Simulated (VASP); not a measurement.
**From VASP inputs to the unnamed code: SrZn$_{2}$N$_{2}$ (strained database structure)**

INCAR

```
EDIFF = 1E-7
LREAL = .FALSE.
SIGMA = 0.02
LELF = .TRUE.
GGA = PE
IBRION = -1
LASPH = .TRUE.
LWAVE = .FALSE.
ENCUT = 520
LCHARG = .TRUE.
PREC = Accurate
ISMEAR = -1
NBANDS = 30
NELM = 120
ISIF = 2
NSW = 0
```

KPOINTS

```
KPOINTS created by Atomic Simulation Environment
0
Gamma
12 12 4
0 0 0
```

KPOINTS_OPT

```
special points
6
Reciprocal
0.0000000000 0.0000000000 0.0000000000 1
0.5000000000 0.0000000000 0.0000000000 1
0.3333333333 0.3333333333 0.0000000000 1
0.0000000000 0.0000000000 0.5000000000 1
0.5000000000 0.0000000000 0.5000000000 1
0.3333333333 0.3333333333 0.5000000000 1
```

POSCAR

```
Sr Zn N
 1.0000000000000000
     3.3644143206024464    0.0000000000000000    0.0000000000000000
    -1.6822071603012232    2.9136682704978814    0.0000000000000000
     0.0000000000000000    0.0000000000000000    6.2243186014000003
 Sr  Zn  N
   1   2   2
Cartesian
 -0.0000000000000000  0.0000000000000000  3.1121593007000001
  1.6822071603012230  0.9712227568326269  0.8142342153082472
  0.0000000000000000  1.9424455136652539  5.4100843860917536
  1.6822071603012230  0.9712227568326269  4.8187429169653333
  0.0000000000000000  1.9424455136652539  1.4055756844346665
```

VASP ran with the recommended PBE PAW datasets (44 valence electrons in the cell).

Q: Write an unnamed-code input for this cell and level of theory.

A: 

```yaml
crystal:
  lattice:
    - [3.3644143206, 0.0, 0.0]
    - [-1.6822071603, 2.9136682705, 0.0]
    - [0.0, 0.0, 6.2243186014]
  atoms:
    - { symbol: Sr, position: [0.0, 0.0, 0.5] }
    - { symbol: Zn, position: [0.6666666667, 0.3333333333, 0.1308149964] }
    - { symbol: Zn, position: [0.3333333333, 0.6666666667, 0.8691850036] }
    - { symbol: "N", position: [0.6666666667, 0.3333333333, 0.7741799907] }
    - { symbol: "N", position: [0.3333333333, 0.6666666667, 0.2258200093] }
kpoints:
  mp_grid: { grid: [12, 12, 4] }
  band_path:
    path:
      - [0.0, 0.0, 0.0]
      - [0.5, 0.0, 0.0]
      - [0.3333333333, 0.3333333333, 0.0]
      - [0.0, 0.0, 0.5]
      - [0.5, 0.0, 0.5]
      - [0.3333333333, 0.3333333333, 0.5]
    npoints: 1
hamiltonian:
  xc: pbe
scf:
  occupations: { method: fermi_dirac, width: 0.02 }
  n_extra_bands: 5
output:
  forces: true
  stress: true
  eigenvalues: true
  write_density: true
  write_potential: true
  elf: true
  volumetric_format: npy
```

Other inputs would serve too.

```csv
,VASP,unnamed code
gap between bands v and c,0.84 eV,0.84 eV
least direct gap,0.84 eV,0.84 eV
pressure,18.8 GPa,17.8 GPa
largest force,0.22 eV/Å,0.22 eV/Å
```

Each program uses its own PAW datasets. VASP's cell holds 44 valence electrons and the unnamed code's 44. The unnamed code's stress includes a Pulay correction; VASP's doesn't.

Cost: the PBE single point behind this (5 atoms in its input) took 2 min (wall time) on one MPI rank of Intel Xeon Platinum 8488C. The command was `mpirun -np 1 vasp_std`. The host was shared, so the time is rough.
